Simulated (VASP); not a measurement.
## A VASP study of Cr2FeS4 (Daubreelite) (r2SCAN + rVV10): structure first, properties next

How well does r2SCAN + rVV10 reproduce what experiment finds for Cr2FeS4 (Daubreelite)? The cell is relaxed first, and properties follow on it. The steps: relaxing cell and atoms (r2SCAN + rVV10), single point with fields (r2SCAN + rVV10), band structure (r2SCAN + rVV10), density of states (r2SCAN + rVV10) and vibrations at Γ (r2SCAN + rVV10). The start is a cell from a database of measured crystal structures.

Main program and level: VASP 6.6.1; r2SCAN with rVV10, spin-polarised from a ferromagnetic start; plane waves and PAW (Cr_pv, Fe, S).

**What experiment says.**

“FeCr2S4 in magnetic fields: possible evidence for a multiferroic ground state” (2013, arxiv:1309.2140) reports for FeCr2S4, cubic spinel, by neutron powder diffraction, Rietveld (polycrystalline, solid-state reaction, annealed in chalcogen atmosphere, 4 K): lattice constant a (cubic lattice parameter at 4 K) 9.97989 ± 3e-05 Å [Measured below the orbital-ordering transition (about 10 K) in the ferrimagnetic state …].

This is a report of a sequence of runs, with most program output left out.

### Step 1. The structure

Before any relaxation, the start is as follows. The structure is cubic, space group Fd-3m (No. 227). Conventional cell: a = 9.976 Å, b = 9.976 Å, c = 9.976 Å, α = 90.00°, β = 90.00°, γ = 90.00°. Nearest to Cr lie 6 S at 2.40 Å. Nearest to Fe lie 4 S at 2.32 Å. Nearest to S lie 1 Fe at 2.32 Å and 3 Cr at 2.40 Å. Farther neighbours and most contacts between anions are not listed.

Structure file:

```xyz
14
Lattice="0.0000 4.9882 4.9882 4.9882 0.0000 4.9882 4.9882 4.9882 0.0000" Properties=species:S:1:pos:R:3 pbc="T T T"
Cr    1.2470    1.2470    1.2470
Cr    1.2470    3.7411    3.7411
Cr    3.7411    3.7411    1.2470
Cr    3.7411    1.2470    3.7411
Fe    7.4822    7.4822    7.4822
Fe    4.9882    4.9882    4.9882
S     8.8244    8.8244    8.8244
S     3.6459    6.3304    6.3304
S     6.1400    6.1400    8.8244
S     6.3304    3.6459    6.3304
S     8.8244    6.1400    6.1400
S     3.6459    3.6459    3.6459
S     6.1400    8.8244    6.1400
S     6.3304    6.3304    3.6459
```

### Step 2. Relaxing cell and atoms (r2SCAN + rVV10)

The start need not lie at this functional's minimum. ISIF = 3 frees volume, shape and positions, and EDIFFG sets the threshold on forces and stress at which the search stops. r2SCAN adds the kinetic-energy density, costs more than a GGA and is run with LASPH. LUSE_VDW switches on a nonlocal correlation term for dispersion.

Contents of INCAR:

```
SYSTEM = Cr2FeS4
PREC = Accurate
ENCUT = 400
EDIFF = 1E-06
NELM = 100
ISMEAR = 0
SIGMA = 0.05
LREAL = .FALSE.
ALGO = Normal
METAGGA = R2SCAN
LUSE_VDW = .TRUE.
IVDW_NL = 2
BPARAM = 11.95
CPARAM = 0.0093
LASPH = .TRUE.
NBANDS = 88
ISPIN = 2
MAGMOM = 3 3 3 3 3 3 0 0 0 0 0 0 0 0
LMAXMIX = 4
LORBIT = 11
LWAVE = .FALSE.
LCHARG = .FALSE.
KPAR = 8
IBRION = 2
NSW = 60
ISIF = 3
EDIFFG = -0.01
```

Contents of POSCAR:

```
Cr2FeS4
1.0
    0.0000000000      4.9881500000      4.9881500000
    4.9881500000      0.0000000000      4.9881500000
    4.9881500000      4.9881500000      0.0000000000
Cr Fe S
4 2 8
Direct
    0.1250000000      0.1250000000      0.1250000000
    0.6250000000      0.1250000000      0.1250000000
    0.1250000000      0.1250000000      0.6250000000
    0.1250000000      0.6250000000      0.1250000000
    0.7500000000      0.7500000000      0.7500000000
    0.5000000000      0.5000000000      0.5000000000
    0.8845400000      0.8845400000      0.8845400000
    0.9036200000      0.3654600000      0.3654600000
    0.8845400000      0.8845400000      0.3463800000
    0.3654600000      0.9036200000      0.3654600000
    0.3463800000      0.8845400000      0.8845400000
    0.3654600000      0.3654600000      0.3654600000
    0.8845400000      0.3463800000      0.8845400000
    0.3654600000      0.3654600000      0.9036200000
```

Contents of KPOINTS:

```
Automatic mesh
0
Gamma
4 4 4
0 0 0
```

The projector-augmented-wave data sets are Cr_pv, Fe and S (PBE family, release 64).

On the command line:

```
$ mpirun -np 8 vasp_std
```

Wall time 19 min (8 MPI ranks of AMD EPYC 9R45, shared host); peak memory 7.5 GiB.

The magnetic state follows from one typed start and may not be the lowest. The k-mesh is coarse for a metal. The PAW data sets were made with PBE, which is usual practice but a small mismatch for other functionals. The run keeps the 48 symmetry operations of its start, so it cannot find a distortion of lower symmetry.

Relaxation path:

| step | energy less that of the first step (eV) | largest force (eV/Å) | pressure (GPa) | volume (Å³) |
| --- | --- | --- | --- | --- |
| 1 | 0.0000 | 0.2730 | 0.17 | 248.23 |
| 2 | -0.0171 | 0.0481 | -0.38 | 248.89 |
| 3 | -0.0174 | 0.0228 | -0.45 | 248.97 |
| 4 | -0.0188 | 0.0046 | 0.21 | 247.25 |
| 5 | -0.0192 | 0.0047 | -0.01 | 247.81 |

| conventional cell, symmetrised | before | after | change |
| --- | --- | --- | --- |
| a (Å) | 9.976 | 9.971 | -0.1 % |
| b (Å) | 9.976 | 9.971 | -0.1 % |
| c (Å) | 9.976 | 9.971 | -0.1 % |
| volume (Å³/atom) | 17.73 | 17.70 | -0.2 % |

The atoms that moved most (Å, as changes of fractional coordinates times the final cell):

| atom | dx | dy | dz | length |
| --- | --- | --- | --- | --- |
| S12 | 0.010 | 0.010 | 0.010 | 0.017 |
| S7 | -0.010 | -0.010 | -0.010 | 0.017 |
| S8 | 0.010 | -0.010 | -0.010 | 0.017 |
| S9 | 0.010 | 0.010 | -0.010 | 0.017 |
| S10 | -0.010 | 0.010 | -0.010 | 0.017 |
| S11 | -0.010 | 0.010 | 0.010 | 0.017 |
| S13 | 0.010 | -0.010 | 0.010 | 0.017 |
| S14 | -0.010 | -0.010 | 0.010 | 0.017 |

The relaxed structure:

```cif
data_structure
_symmetry_space_group_name_H-M 'P 1'
_symmetry_Int_Tables_number 1
_cell_length_a 7.0504
_cell_length_b 7.0504
_cell_length_c 7.0504
_cell_angle_alpha 60.000
_cell_angle_beta 60.000
_cell_angle_gamma 60.000
_cell_volume 247.81
loop_
_atom_site_label
_atom_site_type_symbol
_atom_site_fract_x
_atom_site_fract_y
_atom_site_fract_z
_atom_site_occupancy
Cr1 Cr 0.12500 0.12500 0.12500 1
Cr2 Cr 0.62500 0.12500 0.12500 1
Cr3 Cr 0.12500 0.12500 0.62500 1
Cr4 Cr 0.12500 0.62500 0.12500 1
Fe5 Fe 0.75000 0.75000 0.75000 1
Fe6 Fe 0.50000 0.50000 0.50000 1
S7 S 0.88356 0.88356 0.88356 1
S8 S 0.90069 0.36644 0.36644 1
S9 S 0.88356 0.88356 0.34931 1
S10 S 0.36644 0.90069 0.36644 1
S11 S 0.34931 0.88356 0.88356 1
S12 S 0.36644 0.36644 0.36644 1
S13 S 0.88356 0.34931 0.88356 1
S14 S 0.36644 0.36644 0.90069 1
```

This step gave:

- electrons: 112
- bands: 88
- irreducible k-points: 8
- symmetry operations: 48
- free energy (TOTEN): -162.8123 eV
- energy at zero smearing: -162.8007 eV
- Fermi energy: 5.658 eV
- pressure: -0.007064 GPa
- moment of the cell, from the last line of the log: 20 μB
- metallic: yes
- SCF cycles over all ionic steps: 68

Spin moment in the PAW sphere by atom:

| atom | spin moment in the PAW sphere (μB) |
| --- | --- |
| Cr1 | 3.08 |
| Cr2 | 3.08 |
| Cr3 | 3.08 |
| Cr4 | 3.08 |
| Fe5 | 3.40 |
| Fe6 | 3.40 |
| S7 | -0.03 |
| S8 | -0.03 |
| S9 | -0.03 |
| S10 | -0.03 |
| S11 | -0.03 |
| S12 | -0.03 |
| S13 | -0.03 |
| S14 | -0.03 |

It ends with a largest force of 0.005 eV/Å and a pressure of -0.01 GPa. The volume lies -0.2 % from that of the database's start, which holds the thermal and zero-point expansion of its experiment.

### Step 3. Single point with fields (r2SCAN + rVV10)

The relaxed cell gets a fresh self-consistent run, on a basis set for its own volume, to fix the density and to check the remaining stress.

INCAR, as its differences from that of step 2:

```diff
@@ -21,7 +21,5 @@
 LWAVE = .FALSE.
-LCHARG = .FALSE.
-KPAR = 8
-IBRION = 2
-NSW = 60
-ISIF = 3
-EDIFFG = -0.01
+LCHARG = .TRUE.
+ISIF = 2
+LELF = .TRUE.
+LVHAR = .TRUE.
```

Contents of POSCAR:

```
Cr2FeS4
1.0
    0.0000000000      4.9853606651      4.9853606651
    4.9853606651      0.0000000000      4.9853606651
    4.9853606651      4.9853606651      0.0000000000
Cr Fe S
4 2 8
Direct
    0.1250000000      0.1250000000      0.1250000000
    0.6250000000      0.1250000000      0.1250000000
    0.1250000000      0.1250000000      0.6250000000
    0.1250000000      0.6250000000      0.1250000000
    0.7500000000      0.7500000000      0.7500000000
    0.5000000000      0.5000000000      0.5000000000
    0.8835634146      0.8835634146      0.8835634146
    0.9006902439      0.3664365854      0.3664365854
    0.8835634146      0.8835634146      0.3493097561
    0.3664365854      0.9006902439      0.3664365854
    0.3493097561      0.8835634146      0.8835634146
    0.3664365854      0.3664365854      0.3664365854
    0.8835634146      0.3493097561      0.8835634146
    0.3664365854      0.3664365854      0.9006902439
```

KPOINTS is that of step 2.

On the command line:

```
$ mpirun -np 8 vasp_std
```

Run time: 3 min. Hardware: 8 MPI ranks; peak memory 1.9 GiB; 19 min of CPU time.

With spin, VASP writes an ELF for each channel.

Numbers from this step:

| Item | Value |
| --- | --- |
| SCF cycles | 20 |
| free energy (TOTEN) | -162.8118 eV |
| energy at zero smearing | -162.8001 eV |
| pressure | -0.01033 GPa |
| moment of the cell, from the last line of the log | 20.00 μB |

Valence electrons inside each PAW sphere by angular momentum. Sphere charges, by row:

| atom | s (e) | p (e) | d (e) | tot (e) |
| --- | --- | --- | --- | --- |
| Cr1 | 0.421 | 6.281 | 4.026 | 10.73 |
| Cr2 | 0.421 | 6.281 | 4.026 | 10.73 |
| Cr3 | 0.421 | 6.281 | 4.026 | 10.73 |
| Cr4 | 0.421 | 6.281 | 4.026 | 10.73 |
| Fe5 | 0.381 | 0.445 | 6.04 | 6.865 |
| Fe6 | 0.381 | 0.445 | 6.04 | 6.865 |
| S7 | 1.314 | 2.463 | 0 | 3.777 |
| S8 | 1.314 | 2.463 | 0 | 3.777 |
| S9 | 1.314 | 2.463 | 0 | 3.777 |
| S10 | 1.314 | 2.463 | 0 | 3.777 |
| S11 | 1.314 | 2.463 | 0 | 3.777 |
| S12 | 1.314 | 2.463 | 0 | 3.777 |
| S13 | 1.314 | 2.463 | 0 | 3.777 |
| S14 | 1.314 | 2.463 | 0 | 3.777 |

Spin density in the ac plane at fractional y = 0.349, with atoms of S within 0.2 Å of it.

Ten even steps from '_' (-0.02 e/Å³) to '@' (0.25 e/Å³), each cell a mean:
```
..........__________............______..
__........____________........__________
______________....______________________
________________________________________
______________________________________..
..________________....______________....
......__________..::::....__________....
::::....________..--**++::..________....
::::::..________..--@@@@++..________....
..::::....________::**@@**::..________..
........____________::----::..__________
__......______..______......______..____
______..________..________________..____
______..________________________________
______......____________________________
______......________..______________....
..........................__________....
::......________....::::....________....
::::....________....::::::..________....
::::::..__________....::::....________..
```
Columns run along a (7.1 Å), rows up along c (7.1 Å). Atoms in or near the plane, at fractional coordinates: S at (0.90, 0.37), S at (0.37, 0.37), S at (0.88, 0.88), S at (0.37, 0.90).

Valence density in the ac plane at fractional y = 0.349, with atoms of S within 0.2 Å of it. It is the smooth field of the valence electrons, not physical close to the nuclei.

Values in e/Å³, 11 rows by 16 columns, each cell a mean:
```
0.4 0.2 0.2 0.5 1.0 0.7 0.7 0.9 0.4 0.2 0.2 0.4 1.0 0.9 0.8 0.9
0.7 0.2 0.1 0.2 0.5 0.9 0.8 1.1 0.6 0.2 0.1 0.2 0.6 0.8 0.5 0.9
0.6 0.3 0.1 0.1 0.1 0.3 0.6 0.7 0.5 0.2 0.1 0.1 0.1 0.4 0.8 0.9
0.3 0.2 0.1 0.1 0.1 0.1 0.2 0.3 0.3 0.2 0.1 0.1 0.1 0.1 0.2 0.3
0.1 0.1 0.2 0.2 0.3 0.2 0.2 0.2 0.3 0.3 0.2 0.2 0.2 0.3 0.2 0.2
0.3 0.2 0.2 0.5 0.9 0.9 0.8 0.4 0.3 0.3 0.3 0.4 0.7 0.9 0.9 0.6
0.7 0.3 0.2 0.4 1.0 0.7 0.6 1.0 0.4 0.2 0.2 0.3 0.7 1.0 0.5 0.9
0.9 0.4 0.2 0.2 0.5 0.8 0.9 1.1 0.7 0.2 0.1 0.1 0.3 0.7 0.9 0.9
0.6 0.3 0.2 0.1 0.1 0.3 0.5 0.6 0.4 0.2 0.1 0.0 0.1 0.2 0.4 0.6
0.2 0.2 0.2 0.2 0.2 0.2 0.2 0.2 0.2 0.1 0.1 0.1 0.1 0.1 0.1 0.2
0.2 0.1 0.2 0.5 0.8 0.8 0.6 0.3 0.2 0.1 0.2 0.3 0.6 0.6 0.5 0.3
```
Columns run along a (7.1 Å), rows up along c (7.1 Å). Atoms in or near the plane, at fractional coordinates: S at (0.90, 0.37), S at (0.37, 0.37), S at (0.88, 0.88), S at (0.37, 0.90).

ELF of up spins in the ac plane at fractional y = 0.349, with atoms of S within 0.2 Å of it. It is the smooth field of the valence electrons, not physical close to the nuclei.

Ten even steps from '0' (0.02) to '9' (0.87), each cell a mean:
```
62149976896214998799
94138973699413898469
96215996689621588547
97301699999730168888
97300268999730026899
86200013555420001589
43100001122210000134
11112322112211233211
11136775222222477642
21158999732222599996
62149999973212599899
85138975897211599668
87215874599521389636
87412687799720169977
97410368999730026999
86310025898620001589
53111111345310000134
21113442111111233211
11136777521113677642
21258988862114899996
```
Columns run along a (7.1 Å), rows up along c (7.1 Å). Atoms in or near the plane, at fractional coordinates: S at (0.90, 0.37), S at (0.37, 0.37), S at (0.88, 0.88), S at (0.37, 0.90).

In this run the pressure is -0.01 GPa, small enough to go on.

### Step 4. Band structure (r2SCAN + rVV10)

The mesh alone shows little of the dispersion and can miss band extrema, so KPOINTS_OPT adds a path through the symmetry points after the self-consistent cycle.

Contents of INCAR:

```
SYSTEM = Cr2FeS4
PREC = Accurate
ENCUT = 400
EDIFF = 1E-06
NELM = 100
ISMEAR = 0
SIGMA = 0.05
LREAL = .FALSE.
ALGO = Normal
METAGGA = R2SCAN
LUSE_VDW = .TRUE.
IVDW_NL = 2
BPARAM = 11.95
CPARAM = 0.0093
LASPH = .TRUE.
NBANDS = 106
ISPIN = 2
MAGMOM = 3.079 3.079 3.079 3.079 3.404 3.404 -0.033 -0.033 -0.033 -0.033 -0.033 -0.033 -0.033 -0.033
LMAXMIX = 4
LORBIT = 11
LWAVE = .FALSE.
LCHARG = .FALSE.
KPAR = 8
```

POSCAR is that of step 3.

KPOINTS is that of step 3.

Contents of KPOINTS_OPT:

```
Line mode
12
Line-mode
Reciprocal
  0.00000000   0.00000000   0.00000000 GAMMA
  0.50000000   0.00000000   0.50000000 X

  0.50000000   0.00000000   0.50000000 X
  0.50000000   0.25000000   0.75000000 W

  0.50000000   0.25000000   0.75000000 W
  0.37500000   0.37500000   0.75000000 K

  0.37500000   0.37500000   0.75000000 K
  0.00000000   0.00000000   0.00000000 GAMMA

  0.00000000   0.00000000   0.00000000 GAMMA
  0.50000000   0.50000000   0.50000000 L

  0.50000000   0.50000000   0.50000000 L
  0.62500000   0.25000000   0.62500000 U

  0.62500000   0.25000000   0.62500000 U
  0.50000000   0.25000000   0.75000000 W

  0.50000000   0.25000000   0.75000000 W
  0.50000000   0.50000000   0.50000000 L

  0.50000000   0.50000000   0.50000000 L
  0.37500000   0.37500000   0.75000000 K

  0.62500000   0.25000000   0.62500000 U
  0.50000000   0.00000000   0.50000000 X
```

On the command line:

```
$ mpirun -np 8 vasp_std
```

It took 19 min on 8 MPI ranks; peak memory 7.6 GiB; 2.2 h of CPU time.

Numbers from this step:

* bands: 106
* pressure: -0.005468 GPa
* moment of the cell, from the last line of the log: 20 μB

Spin up. Electronic bands along the path, in eV, zero at the Fermi level; v1 is the highest filled band, c1 the lowest empty one:

| point | v4 | v3 | v2 | v1 | c1 | c2 | c3 | c4 |
| --- | --- | --- | --- | --- | --- | --- | --- | --- |
| Γ | -1.60 | -0.42 | -0.42 | -0.42 | 1.22 | 1.22 | 1.22 | 1.23 |
| 0.45 of the way | -1.34 | -1.07 | -0.44 | -0.44 | 1.23 | 1.23 | 1.23 | 1.23 |
| X | -0.90 | -0.90 | -0.73 | -0.73 | 0.85 | 0.85 | 0.93 | 0.93 |
| 0.45 of the way | -0.92 | -0.92 | -0.71 | -0.71 | 0.90 | 0.90 | 1.10 | 1.10 |
| W | -0.94 | -0.94 | -0.70 | -0.70 | 1.03 | 1.03 | 1.23 | 1.23 |
| 0.45 of the way | -0.98 | -0.93 | -0.76 | -0.64 | 1.00 | 1.04 | 1.23 | 1.23 |
| K | -1.01 | -0.93 | -0.82 | -0.62 | 0.97 | 1.04 | 1.21 | 1.24 |
| 0.45 of the way | -1.38 | -1.06 | -0.65 | -0.45 | 1.23 | 1.23 | 1.23 | 1.24 |
| Γ | -1.60 | -0.42 | -0.42 | -0.42 | 1.22 | 1.22 | 1.22 | 1.23 |
| 0.45 of the way | -1.50 | -0.81 | -0.46 | -0.46 | 1.23 | 1.23 | 1.23 | 1.24 |
| L | -1.04 | -1.04 | -0.82 | -0.82 | 1.23 | 1.23 | 1.23 | 1.24 |
| 0.45 of the way | -1.12 | -1.11 | -0.78 | -0.65 | 1.23 | 1.23 | 1.23 | 1.24 |
| U | -1.01 | -0.93 | -0.82 | -0.62 | 0.97 | 1.04 | 1.21 | 1.24 |
| 0.45 of the way | -0.99 | -0.93 | -0.78 | -0.64 | 0.99 | 1.04 | 1.23 | 1.23 |
| W | -0.94 | -0.94 | -0.70 | -0.70 | 1.03 | 1.03 | 1.23 | 1.23 |
| 0.55 of the way | -1.12 | -1.09 | -0.78 | -0.63 | 1.23 | 1.23 | 1.23 | 1.24 |
| L | -1.04 | -1.04 | -0.82 | -0.82 | 1.23 | 1.23 | 1.23 | 1.24 |
| 0.45 of the way | -1.12 | -1.11 | -0.78 | -0.65 | 1.23 | 1.23 | 1.23 | 1.24 |
| K | -1.01 | -0.93 | -0.82 | -0.62 | 0.97 | 1.04 | 1.21 | 1.24 |
| jump to U | -1.01 | -0.93 | -0.82 | -0.62 | 0.97 | 1.04 | 1.21 | 1.24 |
| 0.45 of the way | -0.94 | -0.90 | -0.76 | -0.69 | 0.86 | 0.91 | 1.03 | 1.09 |
| X | -0.90 | -0.90 | -0.73 | -0.73 | 0.85 | 0.85 | 0.93 | 0.93 |

Of the projections kept (Cr, Fe, S), the largest for each band there; the rest of the weight can lie on other orbitals:

```csv
point,v4,v3,v2,v1,c1,c2,c3,c4
Γ,Cr 0.96,S 0.73,S 0.73,S 0.73,Cr 1.00,Cr 1.00,Cr 1.00,Cr 1.00
X,Cr 0.47,Cr 0.47,Cr 0.66,Cr 0.66,Cr 0.76,Cr 0.76,Cr 0.80,Cr 0.80
W,Cr 0.58,Cr 0.58,Cr 0.62,Cr 0.62,Cr 0.76,Cr 0.76,Cr 1.00,Cr 1.00
K,Cr 0.67,Cr 0.45,Cr 0.63,Cr 0.59,Cr 0.80,Cr 0.78,Cr 0.92,Cr 1.00
Γ,Cr 0.96,S 0.73,S 0.73,S 0.73,Cr 1.00,Cr 1.00,Cr 1.00,Cr 1.00
L,Cr 0.48,Cr 0.48,S 0.54,S 0.54,Cr 1.00,Cr 1.00,Cr 1.00,Cr 1.00
```

Spin down. The electronic bands at the labelled points (eV, zero at the Fermi level; # counts the bands kept):

| point | #23 | #24 | #25 | #26 | #27 | #28 | #29 | #30 |
| --- | --- | --- | --- | --- | --- | --- | --- | --- |
| Γ | -1.60 | -1.60 | -0.45 | -0.45 | 0.02 | 0.02 | 0.99 | 1.01 |
| 0.45 of the way | -1.75 | -1.75 | -0.26 | -0.11 | -0.08 | 0.04 | 0.96 | 1.07 |
| X | -1.88 | -1.88 | -0.05 | -0.05 | 0.08 | 0.08 | 0.78 | 0.78 |
| 0.45 of the way | -1.99 | -1.99 | -0.03 | -0.03 | 0.08 | 0.08 | 0.77 | 0.77 |
| W | -2.27 | -2.27 | 0.00 | 0.00 | 0.08 | 0.08 | 0.76 | 0.76 |
| 0.45 of the way | -2.30 | -2.06 | -0.03 | 0.02 | 0.05 | 0.12 | 0.72 | 0.82 |
| K | -2.30 | -1.92 | -0.04 | 0.02 | 0.02 | 0.15 | 0.69 | 0.86 |
| 0.45 of the way | -1.94 | -1.88 | -0.05 | -0.05 | -0.04 | -0.01 | 0.82 | 1.13 |
| Γ | -1.60 | -1.60 | -0.45 | -0.45 | 0.02 | 0.02 | 0.99 | 1.01 |
| 0.45 of the way | -1.74 | -1.74 | -0.20 | -0.20 | -0.01 | -0.01 | 0.92 | 1.08 |
| L | -1.92 | -1.92 | -0.10 | -0.10 | 0.19 | 0.19 | 0.64 | 1.16 |
| 0.45 of the way | -2.14 | -1.94 | -0.08 | -0.05 | 0.12 | 0.17 | 0.66 | 1.09 |
| U | -2.30 | -1.92 | -0.04 | 0.02 | 0.02 | 0.14 | 0.69 | 0.86 |
| 0.45 of the way | -2.30 | -2.02 | -0.03 | 0.02 | 0.04 | 0.13 | 0.71 | 0.83 |
| W | -2.27 | -2.27 | 0.00 | 0.00 | 0.08 | 0.08 | 0.76 | 0.76 |
| 0.55 of the way | -2.12 | -1.99 | -0.08 | -0.04 | 0.11 | 0.16 | 0.66 | 1.06 |
| L | -1.92 | -1.92 | -0.10 | -0.10 | 0.19 | 0.19 | 0.64 | 1.16 |
| 0.45 of the way | -2.14 | -1.94 | -0.08 | -0.05 | 0.12 | 0.17 | 0.66 | 1.09 |
| K | -2.30 | -1.92 | -0.04 | 0.02 | 0.02 | 0.15 | 0.69 | 0.86 |
| jump to U | -2.30 | -1.92 | -0.04 | 0.02 | 0.02 | 0.14 | 0.69 | 0.86 |
| 0.45 of the way | -2.03 | -1.89 | -0.04 | -0.02 | 0.06 | 0.11 | 0.74 | 0.81 |
| X | -1.88 | -1.88 | -0.05 | -0.05 | 0.08 | 0.08 | 0.78 | 0.78 |

Of the projections kept (Cr, Fe, S), the largest for each band there; the rest of the weight can lie on other orbitals:

```csv
point,#23,#24,#25,#26,#27,#28,#29,#30
Γ,S 0.76,S 0.76,Fe 0.87,Fe 0.87,Fe 0.96,Fe 0.96,Cr 0.85,Fe 0.74
X,S 0.88,S 0.88,Fe 0.90,Fe 0.90,Fe 0.87,Fe 0.87,Fe 0.74,Fe 0.74
W,S 0.70,S 0.70,Fe 0.90,Fe 0.90,Fe 0.84,Fe 0.84,Fe 0.71,Fe 0.71
K,S 0.78,S 0.80,Fe 0.90,Fe 0.86,Fe 0.88,Fe 0.84,Fe 0.69,Fe 0.76
Γ,S 0.76,S 0.76,Fe 0.87,Fe 0.87,Fe 0.96,Fe 0.96,Cr 0.85,Fe 0.74
L,S 0.67,S 0.67,Fe 0.90,Fe 0.90,Fe 0.81,Fe 0.81,Fe 0.68,Fe 0.88
```

There is no gap at this level.

Spin up: On this path the gap is indirect, 1.27 eV, with the valence top between K and Γ and the conduction bottom between U and X. The least direct gap is 1.55 eV. Spin down: of the bands kept, 4 cross the Fermi level on this path.

(Continued in part 2 of 2.)

[Lines on the potential files, build, host, timing and source positions are cut from VASP's logs without a mark.]

[Logs are printed without paths, hosts, clocks, repeated set-up lines and the standing remarks that a program may print on its own settings, such as how far it seeks lower states.]

[Hosts, paths, dates, database ids (printed as entryN), source tags and the programs' standing remarks are cut or masked in the printed files.]

[A measured line is paired with the nearest computed mode of its activity, which favours agreement.]

[In band tables of VASP the shares of atoms and orbitals are scaled to a sum of 1 inside the atoms' spheres.]
